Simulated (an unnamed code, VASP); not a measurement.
**Cross-check of Sn between VASP and the unnamed code**

One calculation is typed for both programs; each brings its own data sets. How far apart do they land? The cell is taken from a series of runs on this material, whose earlier steps may have relaxed, scaled, displaced or heated it; both programs get it as it stands.

Program: the unnamed code. Level of theory: plane waves, with VASP 6.6.1 beside it; PBEsol. Results are calculated unless marked as measured.

This is not the structure that Sn takes at ambient pressure and room temperature (diamond type or space group No. 141); it is a model or a phase of other conditions.

### Step 1. Starting point

It takes space group Imma (No. 74, orthorhombic). Conventional cell: a = 4.440 Å, b = 4.641 Å, c = 6.662 Å, α = 90.00°, β = 90.00°, γ = 90.00°. Sn has 4 Sn at 2.81 to 2.83 Å nearest.

### Step 2. VASP: zone-centre phonons, PBEsol

Second derivatives magnify differences that forces hide, and they need a tight electronic threshold.

Lines of VASP's logs that name or quote its potential files are left out.

INCAR reads:

```
SYSTEM = Sn
PREC = Accurate
ENCUT = 500
EDIFF = 1E-08
NELM = 120
ISMEAR = 1
SIGMA = 0.2
LREAL = .FALSE.
ALGO = Normal
GGA = PS
NBANDS = 20
LORBIT = 11
LWAVE = .FALSE.
LCHARG = .FALSE.
ISIF = 2
IBRION = 8
LASPH = .TRUE.
GGA_COMPAT = .FALSE.
KPAR = 2
```

POSCAR reads:

```
Sn
1.0
   -0.0710115460      3.2104873458      3.3309664969
    3.2104873458     -0.0710115460      3.3309664969
    3.1394757999      3.1394757999      0.0000000000
Sn
2
Direct
    0.4961329285      0.4961329285      0.5038670715
    0.7538670715      0.7538670715      0.7461329285
```

KPOINTS reads:

```
Automatic mesh
0
Gamma
12 12 12
0 0 0
```

Potentials, in the order of the species: Sn_d (PBE family, release 64).

Started as:

```
> mpirun -np 2 vasp_std
```

Numbers of over 12 decimals in the logs are rounded to 6 here.

Log:

```text
[banner, memory and clock lines left out]
running    2 mpi-ranks, on    1 nodes
 distrk:  each k-point on    1 cores,    2 groups
 distr:  one band on    1 cores,    1 groups

 POSCAR found type information on POSCAR Sn
 POSCAR found :  1 types and       2 ions
|                                                                             |
|               ----> ADVICE to this user running VASP <----                  |
|                                                                             |
|     You enforced a specific xc type in the INCAR file but a different       |
|     [... a line on the potential file left out ...]
|     I HOPE YOU KNOW WHAT YOU ARE DOING!                                     |
|                                                                             |

 LDA part: xc-table for (Slater+PW92), standard interpolation
 POSCAR, INCAR and KPOINTS ok, starting setup
 FFT: planning ... GRIDC
 FFT: planning ... GRID_SOFT
 FFT: planning ... GRID
 WAVECAR not read
 entering main loop
       N       E                     dE             d eps       ncg     rms          rms(c)
DAV:   1     0.220974357877E+03    0.22097E+03   -0.14744E+04 11300   0.200E+03
DAV:   2     0.147359629727E+02   -0.20624E+03   -0.20226E+03 11252   0.440E+02
DAV:   3    -0.780745416854E+01   -0.22543E+02   -0.22409E+02 12828   0.142E+02
DAV:   4    -0.852427038533E+01   -0.71682E+00   -0.71641E+00 12736   0.285E+01
DAV:   5    -0.854904654181E+01   -0.24776E-01   -0.24776E-01 15328   0.518E+00    0.325E+00
DAV:   6    -0.847768043127E+01    0.71366E-01   -0.45144E-02 15128   0.279E+00    0.183E+00
DAV:   7    -0.844364987832E+01    0.34031E-01   -0.56703E-02 12392   0.265E+00    0.167E-01
DAV:   8    -0.844455115725E+01   -0.90128E-03   -0.71179E-03 12416   0.101E+00    0.565E-02
DAV:   9    -0.844479620123E+01   -0.24504E-03   -0.33702E-04 13888   0.138E-01    0.158E-02
DAV:  10    -0.844481596572E+01   -0.19764E-04   -0.30216E-05 13140   0.507E-02    0.535E-03
DAV:  11    -0.844481805420E+01   -0.20885E-05   -0.40400E-06 13824   0.142E-02    0.163E-03
DAV:  12    -0.844481805418E+01    0.26375E-10   -0.46751E-07 12836   0.594E-03    0.689E-04
DAV:  13    -0.844481806039E+01   -0.62123E-08   -0.36120E-08 11284   0.135E-03
   1 F= -.84448181E+01 E0= -.84449334E+01  d E =0.346158E-03
 Linear response reoptimize wavefunctions to high precision
DAV:   1    -0.844481807035E+01   -0.99653E-08   -0.48698E-09 10500   0.563E-04
DAV:   2    -0.844481807040E+01   -0.49113E-10   -0.40495E-10  6848   0.222E-04
 Linear response DOF=           2
 Linear response progress:
  Degree of freedom:   1/  2
       N       E                     dE             d eps       ncg     rms          rms(c)
RMM:   1    -0.213956542926E+00   -0.21396E+00    0.57683E-01 43514   0.101E+01
RMM:   2    -0.220625313442E+00   -0.66688E-02   -0.19808E-02 60808   0.117E+00    0.695E-02
RMM:   3    -0.220785522421E+00   -0.16021E-03   -0.16238E-03 64022   0.324E-01    0.323E-02
RMM:   4    -0.220686861802E+00    0.98661E-04   -0.11538E-04 63470   0.981E-02    0.114E-02
RMM:   5    -0.220675383594E+00    0.11478E-04   -0.17901E-05 65105   0.330E-02    0.394E-03
RMM:   6    -0.220675585341E+00   -0.20175E-06   -0.20706E-06 64450   0.951E-03    0.184E-03
RMM:   7    -0.220673637988E+00    0.19474E-05   -0.77922E-07 64355   0.342E-03    0.340E-04
RMM:   8    -0.220671256024E+00    0.23820E-05   -0.39668E-07 67266   0.122E-03    0.246E-04
RMM:   9    -0.220669248614E+00    0.20074E-05   -0.14679E-07 65894   0.496E-04    0.542E-05
RMM:  10    -0.220669622495E+00   -0.37388E-06   -0.33348E-08 69583   0.204E-04    0.302E-05
RMM:  11    -0.220669606340E+00    0.16156E-07   -0.96333E-08 66601   0.102E-04    0.603E-06
RMM:  12    -0.220669594813E+00    0.11527E-07   -0.51677E-08 71291   0.544E-05    0.527E-06
RMM:  13    -0.220669586637E+00    0.81762E-08   -0.41332E-08 74322   0.337E-05    0.306E-06
 first order change of Fermi-energy   0.46087E-04
 force on displaced ion       1 direction 1 :  -7.550   0.027   0.000
 Linear response progress:
  Degree of freedom:   2/  2
       N       E                     dE             d eps       ncg     rms          rms(c)
RMM:   1    -0.214291850997E+00   -0.21429E+00    0.53007E-01 14044   0.990E+00
RMM:   2    -0.220952584434E+00   -0.66607E-02   -0.19899E-02 19630   0.117E+00    0.711E-02
RMM:   3    -0.221112990335E+00   -0.16041E-03   -0.16374E-03 20693   0.325E-01    0.331E-02
RMM:   4    -0.221017750471E+00    0.95240E-04   -0.11564E-04 20614   0.983E-02    0.114E-02
RMM:   5    -0.221008295667E+00    0.94548E-05   -0.15740E-05 21006   0.330E-02    0.382E-03
RMM:   6    -0.221008180512E+00    0.11515E-06   -0.15442E-06 20727   0.958E-03    0.176E-03
RMM:   7    -0.221005932974E+00    0.22475E-05   -0.35808E-07 20636   0.349E-03    0.306E-04
RMM:   8    -0.221003397177E+00    0.25358E-05   -0.17687E-07 21382   0.125E-03    0.227E-04
RMM:   9    -0.221001315861E+00    0.20813E-05   -0.33180E-08 21090   0.515E-04    0.511E-05
RMM:  10    -0.221001769285E+00   -0.45342E-06    0.62529E-09 22059   0.214E-04    0.321E-05
RMM:  11    -0.221001681216E+00    0.88070E-07    0.39512E-08 21313   0.109E-04    0.650E-06
RMM:  12    -0.221001674840E+00    0.63760E-08    0.36242E-08 22293   0.594E-05    0.587E-06
 first order change of Fermi-energy  -0.94353E+00
 force on displaced ion       1 direction 3 :   0.000   0.000  -7.877
 Linear response finished
```

Hardware: 2 MPI ranks of Intel Xeon 6975P-C (Granite Rapids), shared host.

Parts of OUTCAR (step 2):

```text
ion  position               nearest neighbor table
   1  0.496  0.496  0.504-   2 2.81   2 2.81   2 2.83   2 2.83
   2  0.754  0.754  0.746-   1 2.81   1 2.81   1 2.83   1 2.83

  LATTYP: Found a body centered orthorhombic cell.
 ALAT       =     4.4398892550
 B/A-ratio  =     1.0452378362
 C/A-ratio  =     1.5004727846

 Subroutine GETGRP returns: Found  8 space group operations
 (whereof  4 operations were pure point group operations)

The static configuration has the point symmetry C_2v.
 The point group associated with its full space group is D_2h.

 Found    280 irreducible k-points:

   k-points           NKPTS =    280   k-points in BZ     NKDIM =    280   number of bands    NBANDS=     20

   dimension x,y,z NGX =    36 NGY =   36 NGZ =   32
   dimension x,y,z NGXF=    72 NGYF=   72 NGZF=   64

   ENCUT  =  500.0 eV  36.75 Ry    6.06 a.u.   8.44  8.44  8.09*2*pi/ulx,y,z

   NELECT =      28.0000    total number of electrons

 k-points in reciprocal lattice and weights: Automatic mesh
   0.00000000  0.00000000  0.00000000       0.001
   0.08333333  0.00000000  0.00000000       0.002
   0.16666667  0.00000000  0.00000000       0.002
   0.25000000  0.00000000  0.00000000       0.002
   0.33333333 -0.00000000  0.00000000       0.002
   0.41666667  0.00000000  0.00000000       0.002
   0.50000000  0.00000000  0.00000000       0.001
   0.08333333  0.08333333  0.00000000       0.001
   0.16666667  0.08333333  0.00000000       0.002
[...]
0.25000000  0.25000000  0.50000000       0.001
  -0.25000000  0.25000000  0.50000000       0.001

 average (electrostatic) potential at core
       1-101.3588       2-101.3588

  Total        0.4873777      0.4873777     -0.0300346      0.5165704      0.0000000      0.0000000
  in kB       11.3774930     11.3774930     -0.7011376     12.0589766      0.0000000      0.0000000
  external PRESSURE =       7.3512828 kB  Pullay stress =       0.0000000 kB

  energy-cutoff  :      500.00
  volume of cell :       68.63
      direct lattice vectors                 reciprocal lattice vectors
    -0.071011546  3.210487346  3.330966497    -0.152369395  0.152369395  0.150106583
     3.210487346 -0.071011546  3.330966497     0.152369395 -0.152369395  0.150106583
     3.139475800  3.139475800  0.000000000     0.159262256  0.159262256 -0.150106583

 POSITION                                       TOTAL-FORCE (eV/Angst)
 -----------------------------------------------------------------------------------
      3.13948      3.13948      3.30520        -0.000000     -0.000000      0.001038
      4.70921      4.70921      5.02221         0.000000      0.000000     -0.001038
 -----------------------------------------------------------------------------------
    total drift:                               -0.000000     -0.000000      0.000000

 Eigenvectors and eigenvalues of the dynamical matrix
 ----------------------------------------------------

   1 f  =    5.695126 THz    35.783534 2PiTHz  189.968964 cm-1    23.553139 meV
             X         Y         Z           dx          dy          dz
      3.139476  3.139476  3.305204    -0.000000   -0.000000    0.707107
      4.709214  4.709214  5.022212     0.000000    0.000000   -0.707107

   2 f  =    5.585829 THz    35.096800 2PiTHz  186.323209 cm-1    23.101123 meV
             X         Y         Z           dx          dy          dz
      3.139476  3.139476  3.305204    -0.500000    0.500000   -0.000000
      4.709214  4.709214  5.022212     0.500000   -0.500000    0.000000

   3 f  =    5.565758 THz    34.970690 2PiTHz  185.653708 cm-1    23.018116 meV
             X         Y         Z           dx          dy          dz
      3.139476  3.139476  3.305204    -0.500000   -0.500000   -0.000000
      4.709214  4.709214  5.022212     0.500000    0.500000    0.000000

   4 f  =    0.000000 THz     0.000000 2PiTHz    0.000001 cm-1     0.000000 meV
             X         Y         Z           dx          dy          dz
      3.139476  3.139476  3.305204    -0.690525    0.148983   -0.031286
      4.709214  4.709214  5.022212    -0.690525    0.148983   -0.031286

   5 f/i=    0.000000 THz     0.000000 2PiTHz    0.000002 cm-1     0.000000 meV
             X         Y         Z           dx          dy          dz
      3.139476  3.139476  3.305204     0.122799    0.459237   -0.523471
      4.709214  4.709214  5.022212     0.122799    0.459237   -0.523471

   6 f/i=    0.000000 THz     0.000001 2PiTHz    0.000003 cm-1     0.000000 meV
             X         Y         Z           dx          dy          dz
      3.139476  3.139476  3.305204     0.089973    0.516629    0.474341
      4.709214  4.709214  5.022212     0.089973    0.516629    0.474341

 ELASTIC MODULI CONTR FROM IONIC RELAXATION (kBar)
 Direction    XX          YY          ZZ          XY          YZ          ZX
 --------------------------------------------------------------------------------
 XX          -0.5025     -0.5025     -1.2681    -10.3354      0.0000      0.0000
 YY          -0.5025     -0.5025     -1.2681    -10.3354      0.0000      0.0000
 ZZ          -1.2681     -1.2681     -3.2000    -26.0819      0.0000      0.0000
 XY         -10.3354    -10.3354    -26.0819   -212.5825      0.0000      0.0000
 YZ           0.0000      0.0000      0.0000      0.0000   -222.8197    -27.3624
 ZX           0.0000      0.0000      0.0000      0.0000    -27.3624   -209.4221
 --------------------------------------------------------------------------------
```

### Step 3. The unnamed code: zone-centre phonons, PBEsol

The unnamed code runs on its PAW soft_1 files.

The same cell, functional, mesh and smearing now go to the unnamed code, which takes its cutoff from its data sets.

input.yaml reads:

```yaml
crystal:
  lattice:
    - [-0.071011546, 3.2104873458, 3.3309664969]
    - [3.2104873458, -0.071011546, 3.3309664969]
    - [3.1394757999, 3.1394757999, 0.0]
  atoms:
    - { symbol: Sn, position: [0.4961329285, 0.4961329285, 0.5038670715] }
    - { symbol: Sn, position: [0.7538670715, 0.7538670715, 0.7461329285] }
kpoints:
  mp_grid: { grid: [12, 12, 12] }
hamiltonian:
  xc: pbesol
  pseudopotentials: { kind: paw, paw: { folder: soft_1 }, xc_functional: pbe }
scf:
  occupations: { method: methfessel_paxton, width: 0.2 }
output:
  eigenvalues: true
phonons:
  method: dfpt
```

Started as:

```
> dft run input.yaml --threads 4 --pin off --max-ram 10240MiB --backend cpu --events-out ev --progress --plain --runs-dir out
```

Log:

```text
zone centre: on kpoints.mp_grid the ground state, and the responses unless they are solved on pairs of k-points, stand on 476 of the mesh's 1728 k-points, reduced under 2 symmetry operations, with k and −k counted as one. Each operation leaves every solved displacement unchanged or reverses it
Engine: dft, x86_64-unknown-linux-gnu
Pseudopotentials: kind: paw
Pseudopotential: Sn, paw, valence charge 14, recommended cutoff 420 eV (normal), soft_1/Sn.paw
Functional definition: PBEsol
  exchange = pbesol_x
  correlation = pbesol_c
Crystal: 2 atoms, lattice volume = 68.632 Å³
Basis set: ecut = 420 eV, 1351 PW (Γ), exchange–correlation on 64×64×64 points (8 copies of the dense FFT grid, shifted against one another)
Bands: 18, of which v1, the nominal top of the filled ones, is band 14 counted from 1 (13 counted from 0)
Symmetry: 8 space group operations
k-points: 476 of 1728 (irreducible under 2 space group operations, time reversal used)
Non-local potential: Sn, projectors of the file, l = 0: 2, l = 1: 2, l = 2: 2, l = 3: 1
PAW form: soft (Blöchl's): semilocal exchange-correlation on the pseudo side does not see the compensation charge
PAW frozen core: Sn, regenerated for the run's functional, and the local potential with it (the file was generated under x = pbe(κ = 0.804, μ = 0.219515), c = pbe(β = 0.066725))
PAW one-centre angular grid: Sn, 590 points (default); XC on 64 Gauss nodes
Initial density: superposition of atomic densities (chi_scale 0.1, normalization cell)
Initial wavefunctions: pseudopotential atomic-orbital guess
Functional: x = pbesol(κ = 0.804, μ = 0.123457), c = pbesol(β = 0.046)
SCF iter   1: F=—  HF=-11899.697457 eV  |F-HF|=—  |Δ(HF+E_count)|=         —  Δρ=2.17e-2  dr2=3.40e-1  ethr=3.10e-3  ⟨swp⟩=5.6  Hψ=45228  notcnv=0
preconditioner: auto → none  [insulator: Δε(μ)=0.135 eV  Ē_g=19.927 eV  σ=0.200 eV  W_gap=0.51  n_scr=14 (ndim 8)  ℏωp=23.7 eV  f_vac=0.005  D(μ)=0.11/eV (n_scr^D=0)  ε∞_Penn≈2.4]
SCF iter   2: F=—  HF=-11899.632604 eV  |F-HF|=—  |Δ(HF+E_count)|=   6.49e-2  S|Δr|=    0.00e0  Δρ=9.76e-3  dr2=6.21e-2  ethr=1.21e-3  ⟨swp⟩=1.1  Hψ=12432  notcnv=0
SCF iter   3: F=—  HF=-11899.625519 eV  |F-HF|=—  |Δ(HF+E_count)|=   7.08e-3  S|Δr|=    0.00e0  Δρ=1.02e-3  dr2=5.67e-4  ethr=2.22e-4  ⟨swp⟩=2.4  Hψ=10601  notcnv=0
SCF iter   4: F=—  HF=-11899.625603 eV  |F-HF|=—  |Δ(HF+E_count)|=   8.36e-5  S|Δr|=    0.00e0  Δρ=4.20e-4  dr2=5.82e-5  ethr=2.02e-6  ⟨swp⟩=2.0  Hψ=15240  notcnv=0
SCF iter   5: F=—  HF=-11899.625609 eV  |F-HF|=—  |Δ(HF+E_count)|=   6.08e-6  S|Δr|=    0.00e0  Δρ=9.07e-5  dr2=3.06e-6  ethr=2.08e-7  ⟨swp⟩=2.1  Hψ=14965  notcnv=0
SCF iter   6: F=—  HF=-11899.625610 eV  |F-HF|=—  |Δ(HF+E_count)|=   8.69e-7  S|Δr|=    0.00e0  Δρ=1.37e-5  dr2=1.45e-7  ethr=1.09e-8  ⟨swp⟩=2.0  Hψ=15256  notcnv=0
SCF iter   7: F=—  HF=-11899.625610 eV  |F-HF|=—  |Δ(HF+E_count)|=   1.65e-8  S|Δr|=    0.00e0  Δρ=2.39e-6  dr2=2.93e-9  ethr=5.16e-10  ⟨swp⟩=2.0  Hψ=15235  notcnv=0
SCF iter   8: F=—  HF=-11899.625610 eV  |F-HF|=—  |Δ(HF+E_count)|=   5.01e-9  S|Δr|=    0.00e0  Δρ=4.19e-7  dr2=7.79e-11  ethr=1.04e-11  ⟨swp⟩=3.0  Hψ=16409  notcnv=0
SCF iter   9: F=-11899.625610 eV  HF=-11899.625610 eV  |F-HF|=5.46e-12  |Δ(HF+E_count)|=  2.18e-11  S|Δr|=    0.00e0  Δρ=8.86e-8  dr2=2.41e-12  ethr=1.00e-12  ⟨swp⟩=7.9  Hψ=48986  notcnv=0
SCF 1 converged in 9 iterations: F = -11899.625610 eV  dr2 = 2.41e-12
  greatest PAW one-centre occupation: 0.991 electrons in one spin orbital (limit 2), on the Sn atom at site 1 (counted from 0), in its partial waves of l = 2
DFPT response loops at Γ: preconditioner auto → Kerker (q_TF=auto, 2.350 Å⁻¹) (partly filled bands, converged f_vac=0.081); β = 1.00, the filter's whole step (`scf.mixing.beta` (0.50) is not read by the response loops under this deck's `scf.mixing.preconditioner`; to damp them name `kerker` or `kerker_dos`, under which they read `scf.mixing.beta`, and type it under 1.00, their step now; both keys bind the ground state too); Broyden in place of MSR1
SCF converged after 9 iterations
Stability not checked: this state was not tested for a lower state beside it, because cold or Methfessel-Paxton smearing, or corrected tetrahedra, fill the levels in a way that the test cannot read (fill_not_monotonic; see scf.lower_state_search)
Free energy (F): -11899.625610 eV
Harris-Foulkes:  -11899.625610 eV  (|F-HF|=5.46e-12)
Internal energy: -11899.625951 eV  (E = F + TS)
E sigma→0 (E₀):  -11899.625695 eV
Entropy (-TS):   0.000341 eV (0.171 meV/atom)
Fermi energy:    7.691750 eV
Step filling:    the computed levels leave a gap of 0.0010 eV = 0.0 smearing widths at the electron count; against every level under it full and every level over it empty, smearing changes F+E_penalty+E_count by +0.070 meV and its σ→0 estimate by -0.016 meV
--- Per-component energies (eV) ---
  E_band       = -251.049438
  E_kinetic    = 337.232025
  E_local      = -2625.762454  (includes V_loc(G=0)·N_el)
  E_nonlocal   = 293.890690
  E_hartree    = 1276.403152
  E_xc         = -249.135884
  E_vxc        = -160.537883  (∫ρ·V_xc dr)
  E_paw        = -8592.679741  (= ΣΔE_a)
  E_vpaw       = -648.678703  (= ΣTr[D̂ρ^β])
  E_aug_tail   = 0.000577  (compensation charges beyond the density's cutoff)
  E_ewald      = -2340.143994
  E_core_change = 0.569679  (= ΣΔE_core)
  E_smearing   = 0.000341  (= −TS)
  E_closure    = 0.000000  (closes the sum)
  Σ components = -11899.625610   (vs F -11899.625610, Δ=0.00e0)
--- Band table (eV; the first three rows and the last of 476) ---
  k-point 0: bands = [... 10 lower, -2.9243, 6.8917, 7.5769, 7.6393, 8.0639, 9.6501, 9.9186, 9.9706]
  k-point 1: bands = [... 10 lower, -2.8547, 6.1419, 7.5053, 7.5864, 8.1304, 9.8397, 10.0143, 10.3360]
  k-point 2: bands = [... 10 lower, -2.6484, 4.9418, 7.2225, 7.2649, 8.0528, 10.2537, 10.3338, 11.1661]
  k-point 475: bands = [... 10 lower, 0.0147, 0.1190, 5.1371, 5.5955, 8.2832, 8.9084, 15.2192, 15.4223]
--- Phonons (Γ-DFPT): 2 representative perturbations + reference, on 476 of 1728 k-points (Σ response iterations 6) ---
  k mesh reduced under 2 symmetry operations, with k and −k counted as one. Each operation leaves every solved displacement unchanged or reverses it
  ASR residual: 1.726e-5 → 0.000e0 eV/Å²; symmetrization residual: 1.375e-9 eV/Å²
  ASR residual per site (eV/Å²): 1.73e-5 1.73e-5
  Γ frequencies (cm⁻¹): 0.00 0.00 0.00 185.39 185.88 189.77
  non-analytic LO–TO correction: not included (Born effective charges unavailable; polar crystals: no LO–TO splitting at Γ)
```

Wall time 77 s (4 threads of Intel Xeon at 2.50GHz (Skylake/Cascade Lake), shared host); peak memory 1.8 GiB.

Reading the cycles: dr2 is the Hartree energy of the density residual (eV), the measure of convergence; HF is the Harris–Foulkes estimate of the energy, which meets the free energy F at convergence.

### Step 4. Differences

Known differences besides the potentials themselves: the cutoff is 420 eV in the unnamed code and 500 eV in VASP; the unnamed code makes its cores anew for this functional, VASP keeps those of its PBE data sets. Total energies have different zeros and are not compared.

Compared:

```
             quantity  unnamed  VASP  difference
optical mode 1 (cm⁻¹)   185.4  185.7     -0.14 %
optical mode 2 (cm⁻¹)   185.9  186.3     -0.24 %
optical mode 3 (cm⁻¹)   189.8  190.0     -0.10 %
```

Modes are paired by rising frequency, not by their patterns, so a pair may set unlike modes beside each other; they are those without the splitting of longitudinal modes.

### Step 5. Outcome

* r.m.s. difference of the optical zone-centre modes, each program's sorted by frequency (zone-centre phonons, PBEsol): 0.32 cm⁻¹

**Reading.** The r.m.s. difference of the optical zone-centre modes, each program's sorted by frequency is 0.32 cm⁻¹ (zone-centre phonons, PBEsol). Such differences can come from data sets, numerical settings and the points named under the comparisons, not from the functional's error against experiment.

[Lines on the potential files, build, host, timing and source positions are cut from VASP's logs without a mark.]

[Logs are printed without paths, hosts, clocks, repeated set-up lines and the standing remarks that a program may print on its own settings, such as how far it seeks lower states.]

[Hosts, paths, dates, database ids (printed as entryN), source tags and the programs' standing remarks are cut or masked in the printed files.]

[VASP runs that did not converge can be left out without a line of their own.]
